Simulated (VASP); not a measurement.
# NaLiICl (P4/mmm) in VASP: single point with PBEsol

Aim: the single point of NaLiICl with PBEsol.

All numbers are computed with VASP 6.6.1; they aren't measurements. Logs are shortened: lines on timing, memory, paths and dates and some standing lists are left out, and cuts for length are marked.

**1. The cell of the first run**

Symmetry: P4/mmm, No. 123, tetragonal system. Conventional cell: a = 4.092 Å, b = 4.092 Å, c = 6.215 Å, α = 90.00°, β = 90.00°, γ = 90.00°. Within 3.8 Å of Na (site symmetry 4/mmm) lie 4 Cl at 2.89 Å and 2 I at 3.11 Å. Li (site symmetry 4/mmm) has 4 I at 2.89 Å and 2 Cl at 3.11 Å within 3.8 Å. Within 3.8 Å of I (site symmetry 4/mmm) lie 4 Li at 2.89 Å and 2 Na at 3.11 Å. Within 3.8 Å of Cl (site symmetry 4/mmm) lie 4 Na at 2.89 Å and 2 Li at 3.11 Å.

**2. Single point, PBEsol**

The input, INCAR:

```
ALGO     = Normal         # electronic algorithm
EDIFF    = 1E-7           # SCF threshold, eV
ENCUT    = 520            # plane-wave cutoff, eV
GGA      = PS             # functional
ISIF     = 2              # what is computed and relaxed
ISMEAR   = 0              # smearing method
LASPH    = T              # aspherical terms in the spheres
LCHARG   = F              # write CHGCAR
LREAL    = F              # projectors in reciprocal space
LWAVE    = F              # write WAVECAR
NBANDS   = 20             # bands
NELM     = 60             # most SCF steps
PREC     = Accurate       # precision mode
SIGMA    = 0.05           # smearing width, eV
```

The input, KPOINTS:

```
k-points
0
Gamma
  6 6 4
```

The input, POSCAR:

```
NaLiICl
1.0
    4.0916360000      0.0000000000      0.0000000000
    0.0000000000      4.0916360000      0.0000000000
    0.0000000000      0.0000000000      6.2153440000
Na Li I Cl
1 1 1 1
Direct
    0.5000000000      0.5000000000      0.5000000000
    0.0000000000      0.0000000000      0.0000000000
    0.5000000000      0.5000000000      0.0000000000
    0.0000000000      0.0000000000      0.5000000000
```

Potentials or basis: VASP PAW PBE potentials, release 64 (Na_pv, Li_sv, I, Cl).

Run with:

```
$ cat potpaw_PBE.64/Na_pv/POTCAR potpaw_PBE.64/Li_sv/POTCAR potpaw_PBE.64/I/POTCAR potpaw_PBE.64/Cl/POTCAR > POTCAR
$ mpirun -np 1 vasp_std > vasp.out
```

OUTCAR:

```text
EDIFF = 1E-7
   ENCUT = 520
   GGA = PS
   ISIF = 2
   ISMEAR = 0
   LASPH = T
   LREAL = F
   NELM = 60
   PREC = Accurate

 ion  position               nearest neighbor table
   1  0.500  0.500  0.500-   3 3.11   3 3.11
   2  0.000  0.000  0.000-   3 2.89   3 2.89   3 2.89   3 2.89
   3  0.500  0.500  0.000-   2 2.89   2 2.89   2 2.89   2 2.89   1 3.11   1 3.11
   4  0.000  0.000  0.500-

  LATTYP: Found a simple tetragonal cell.
 ALAT       =     4.0916360000
 C/A-ratio  =     1.5190363952

  Lattice vectors:

 A1 = (   4.0916360000,   0.0000000000,   0.0000000000)
 A2 = (   0.0000000000,   4.0916360000,   0.0000000000)
 A3 = (   0.0000000000,   0.0000000000,   6.2153440000)

Analysis of symmetry for initial positions (statically):
=====================================================================
 Subroutine PRICEL returns:
 Original cell was already a primitive cell.

 Routine SETGRP: Setting up the symmetry group for a
 simple tetragonal supercell.

 Subroutine GETGRP returns: Found 16 space group operations
 (whereof 16 operations were pure point group operations)
 out of a pool of 16 trial point group operations.

The static configuration has the point symmetry D_4h.

Analysis of symmetry for dynamics (positions and initial velocities):
=====================================================================
 Subroutine PRICEL returns:
 Original cell was already a primitive cell.

 Routine SETGRP: Setting up the symmetry group for a
 simple tetragonal supercell.

 Subroutine GETGRP returns: Found 16 space group operations
 (whereof 16 operations were pure point group operations)
 out of a pool of 16 trial point group operations.

The dynamic configuration has the point symmetry D_4h.

 Subroutine INISYM returns: Found 16 space group operations
 (whereof 16 operations are pure point group operations),
 and found     1 'primitive' translations

----------------------------------------------------------------------------------------

                                     Primitive cell

  volume of cell :     104.0541

  direct lattice vectors                    reciprocal lattice vectors
     4.091636000  0.000000000  0.000000000     0.244401017  0.000000000  0.000000000
     0.000000000  4.091636000  0.000000000     0.000000000  0.244401017  0.000000000
     0.000000000  0.000000000  6.215344000     0.000000000  0.000000000  0.160892140

  length of vectors
     4.091636000  4.091636000  6.215344000     0.244401017  0.244401017  0.160892140

  position of ions in fractional coordinates (direct lattice)
     0.500000000  0.500000000  0.500000000
     0.000000000  0.000000000  0.000000000
     0.500000000  0.500000000  0.000000000
     0.000000000  0.000000000  0.500000000

  ion indices of the primitive-cell ions
   primitive index   ion index
                 1           1
                 2           2
                 3           3
                 4           4

----------------------------------------------------------------------------------------

 KPOINTS: k-points

Automatic generation of k-mesh.
 Grid dimensions read from file:
 generate k-points for:    6    6    4

 Generating k-lattice:

  Cartesian coordinates                     Fractional coordinates (reciprocal lattice)
     0.040733503  0.000000000  0.000000000     0.166666667  0.000000000  0.000000000
     0.000000000  0.040733503  0.000000000     0.000000000  0.166666667  0.000000000
     0.000000000  0.000000000  0.040223035     0.000000000  0.000000000  0.250000000

  Length of vectors
     0.040733503  0.040733503  0.040223035

  Shift w.r.t. Gamma in fractional coordinates (k-lattice)
     0.000000000  0.000000000  0.000000000

 Subroutine IBZKPT returns following result:
 ===========================================

 Found     30 irreducible k-points:

 Following reciprocal coordinates:
            Coordinates               Weight
  0.000000  0.000000  0.000000      1.000000
  0.166667  0.000000  0.000000      4.000000
  0.333333  0.000000  0.000000      4.000000
  0.500000  0.000000  0.000000      2.000000
  0.166667  0.166667  0.000000      4.000000
  0.333333  0.166667  0.000000      8.000000
[... 16 lines left out ...]
  0.333333  0.000000  0.500000      4.000000
  0.500000  0.000000  0.500000      2.000000
 [... further k-points ...]
   k-points           NKPTS =     30   k-points in BZ     NKDIM =     30   number of bands    NBANDS=     20
   number of dos      NEDOS =    301   number of ions     NIONS =      4
   total plane-waves  NPLWV =  43200
   dimension x,y,z NGX =    30 NGY =   30 NGZ =   48
   dimension x,y,z NGXF=    60 NGYF=   60 NGZF=   96
   ions per type =               1   1   1   1
   NGX,Y,Z   is equivalent  to a cutoff of  12.19, 12.19, 12.84 a.u.
   NGXF,Y,Z  is equivalent  to a cutoff of  24.38, 24.38, 25.68 a.u.
 SYSTEM =  unknown system
   PREC   = accura    normal or accurate (medium, high low for compatibility)
   ISTART =      0    job   : 0-new  1-cont  2-samecut
   ICHARG =      2    charge: 1-file 2-atom 10-const
   ISPIN  =      1    spin polarized calculation?
   LNONCOLLINEAR =      F non collinear calculations
   LSORBIT =      F    spin-orbit coupling
   LASPH  =      T    aspherical Exc in radial PAW
   ENCUT  =  520.0 eV  38.22 Ry    6.18 a.u.   7.61  7.61 11.56*2*pi/ulx,y,z
   NELM   =     60;   NELMIN=  2; NELMDL= -5     # of ELM steps
   EDIFF  = 0.1E-06   stopping-criterion for ELM
   LREAL  =      F    real-space projection
   EDIFFG = 0.1E-05   stopping-criterion for IOM
   NSW    =      0    number of steps for IOM
   IBRION =     -1    ionic relax: 0-MD 1-quasi-New 2-CG
   NFREE  =      0    steps in history (QN), initial steepest desc. (CG)
   ISIF   =      2    stress and relaxation
   ISYM   =      2    0-nonsym 1-usesym 2-fastsym
   POTIM  = 0.5000    time-step for ionic-motion
   TEBEG  =    0.0;   TEEND  =   0.0 temperature during run
   PSTRESS=    0.0 pullay stress
   NELECT =      24.0000    total number of electrons
   NUPDOWN=      -1.0000    fix difference up-down
   EMIN   =  10.00;   EMAX   =-10.00  energy-range for DOS
   EFERMI =   0.00;   METHOD = LEGACY
   ISMEAR =     0;   SIGMA  =   0.05  broadening in eV -4-tet -1-fermi 0-gaus
   EFERMI_NEDOS =   21; number of points for ismear=-14 and -15
   IALGO  =     38    algorithm
   IMIX   =      4    mixing-type and parameters
     AMIX     =   0.40;   BMIX     =  1.00
     AMIX_MAG =   1.60;   BMIX_MAG =  1.00
  volume/ion in A,a.u.               =      26.01       175.55
  Fermi-wavevector in a.u.,A,eV,Ry     =   1.003981  1.897249 13.714373  1.007978
  Thomas-Fermi vector in A             =   2.136568
   LORBIT       =      0    0 simple, 1 ext, 2 COOP (PROOUT), +10 PAW based schemes
   GGA     = PS    functional components
   LHFCALC =     F    Hartree Fock is set to
   AEXX    =    0.0000 exact exchange contribution
   IVDW    =     0    specifies the selected vdW correction
   LEPSILON=     F    determine dielectric tensor
   LRPA    =     F    only Hartree local field effects (RPA)
 non-spin polarized calculation
 Gauss-broadening in eV      SIGMA  =   0.05
  energy-cutoff  :      520.00
  volume of cell :      104.05
 maximum number of plane-waves:      2832
   NGX = 15   NGY = 15   NGZ = 23

 number of electron      24.0000006 magnetization

 Free energy of the ion-electron system (eV)
  ---------------------------------------------------
  ext. energy  EPLUGINS =         0.00000000
  ---------------------------------------------------
  free energy    TOTEN  =       -12.94120956 eV

  energy without entropy =      -12.94120956  energy(sigma->0) =      -12.94120956

 E-fermi :   0.9326     XC(G=0):  -8.1017

 val. band max:        0.7162357810   @ k =   0.5000   0.0000   0.5000
 cond. band min:       4.7558472311   @ k =   0.0000   0.0000   0.0000
 fundamental gap:      4.0396114501
 Fermi energy:         0.9326475242

 k-point     1 :       0.0000    0.0000    0.0000
  band No.  band energies     occupation
      1     -43.7920      2.00000
      2     -21.0243      2.00000
      3     -20.9789      2.00000
      4     -20.9789      2.00000
      5     -12.2843      2.00000
      6     -10.5937      2.00000
[... 12 lines left out ...]
     19      10.0403      0.00000
     20      11.4794      0.00000

 k-point     2 :       0.1667    0.0000    0.0000
  band No.  band energies     occupation
      1     -43.7920      2.00000
      2     -21.0241      2.00000
      3     -20.9818      2.00000
      4     -20.9786      2.00000
      5     -12.2534      2.00000
      6     -10.5441      2.00000
[... 12 lines left out ...]
     19      10.2089      0.00000
     20      10.2621      0.00000

 k-point     3 :       0.3333    0.0000    0.0000
  band No.  band energies     occupation
      1     -43.7919      2.00000
      2     -21.0237      2.00000
      3     -20.9874      2.00000
      4     -20.9779      2.00000
      5     -12.1905      2.00000
      6     -10.4400      2.00000
[... 12 lines left out ...]
     19       9.9188      0.00000
     20      10.9106      0.00000

 k-point     4 :       0.5000    0.0000    0.0000
  band No.  band energies     occupation
      1     -43.7918      2.00000
      2     -21.0236      2.00000
      3     -20.9902      2.00000
      4     -20.9776      2.00000
      5     -12.1583      2.00000
      6     -10.3853      2.00000
[... 12 lines left out ...]
     19       9.7253      0.00000
     20      11.2563      0.00000

 k-point     5 :       0.1667    0.1667    0.0000
  band No.  band energies     occupation
      1     -43.7919      2.00000
      2     -21.0239      2.00000
      3     -20.9818      2.00000
      4     -20.9808      2.00000
      5     -12.2265      2.00000
      6     -10.4908      2.00000
[... 12 lines left out ...]
     19      10.3591      0.00000
     20      11.1132      0.00000
[... 353 lines left out ...]
      6     -10.6156      2.00000
[... 12 lines left out ...]
     19      10.8888      0.00000
     20      10.9137      0.00000

 k-point    22 :       0.1667    0.0000    0.5000
  band No.  band energies     occupation
      1     -43.7920      2.00000
      2     -21.0246      2.00000
      3     -20.9817      2.00000
      4     -20.9786      2.00000
      5     -12.2409      2.00000
      6     -10.5574      2.00000
[... 12 lines left out ...]
     19       9.5797      0.00000
     20      10.7103      0.00000

 k-point    23 :       0.3333    0.0000    0.5000
  band No.  band energies     occupation
      1     -43.7919      2.00000
      2     -21.0242      2.00000
      3     -20.9874      2.00000
      4     -20.9779      2.00000
      5     -12.1860      2.00000
      6     -10.4345      2.00000
[... 12 lines left out ...]
     19      10.1284      0.00000
     20      10.3317      0.00000

 k-point    24 :       0.5000    0.0000    0.5000
  band No.  band energies     occupation
      1     -43.7918      2.00000
      2     -21.0240      2.00000
      3     -20.9902      2.00000
      4     -20.9776      2.00000
      5     -12.1580      2.00000
      6     -10.3693      2.00000
[... 12 lines left out ...]
     19      10.1441      0.00000
     20      10.4958      0.00000

 [... further k-points ...]
[... 5 lines left out ...]
  --------------------------------------------------------------------------------------
  -------------------------------------------------------------------------------------
  Total       -0.6787060     -0.6787060     -0.6557574      0.0000000      0.0000000      0.0000000
  in kB      -10.4504043    -10.4504043    -10.0970532      0.0000000      0.0000000      0.0000000
  external PRESSURE =     -10.3326206 kB  Pullay stress =       0.0000000 kB

 VOLUME and BASIS-vectors are now :
 -----------------------------------------------------------------------------
  energy-cutoff  :      520.00
  volume of cell :      104.05
      direct lattice vectors                 reciprocal lattice vectors
     4.091636000  0.000000000  0.000000000     0.244401017  0.000000000  0.000000000
     0.000000000  4.091636000  0.000000000     0.000000000  0.244401017  0.000000000
     0.000000000  0.000000000  6.215344000     0.000000000  0.000000000  0.160892140

 POSITION                                       TOTAL-FORCE (eV/Angst)
 -----------------------------------------------------------------------------------
      2.04582      2.04582      3.10767         0.000000      0.000000      0.000000
      0.00000      0.00000      0.00000         0.000000      0.000000      0.000000
      2.04582      2.04582      0.00000         0.000000      0.000000      0.000000
      0.00000      0.00000      3.10767         0.000000      0.000000      0.000000
 -----------------------------------------------------------------------------------
    total drift:                                0.000000      0.000000      0.000000

  FREE ENERGIE OF THE ION-ELECTRON SYSTEM (eV)
  ---------------------------------------------------
  free  energy   TOTEN  =       -12.9412095632 eV

  energy  without entropy=      -12.9412095632  energy(sigma->0) =      -12.94120956
```

Run time: 72 s. Hardware: 1 thread of Intel Xeon 8259CL, shared host; peak memory 0.23 GiB.

What came out:

| Quantity | Value |
| --- | --- |
| Free energy | -12.9412 eV |
| Band gap on the k mesh | 4.04 eV (least direct gap 4.33 eV) |

Caveat: the cutoff is under 1.25 times the usual one of these potentials, so pressure, stress and relaxed cells hold a basis-set (Pulay) error; the PAW data sets were made with another functional, which shifts forces and pressure a little; spin-orbit coupling is left out, which moves the levels of the heavy elements. A k mesh can miss the band edges.
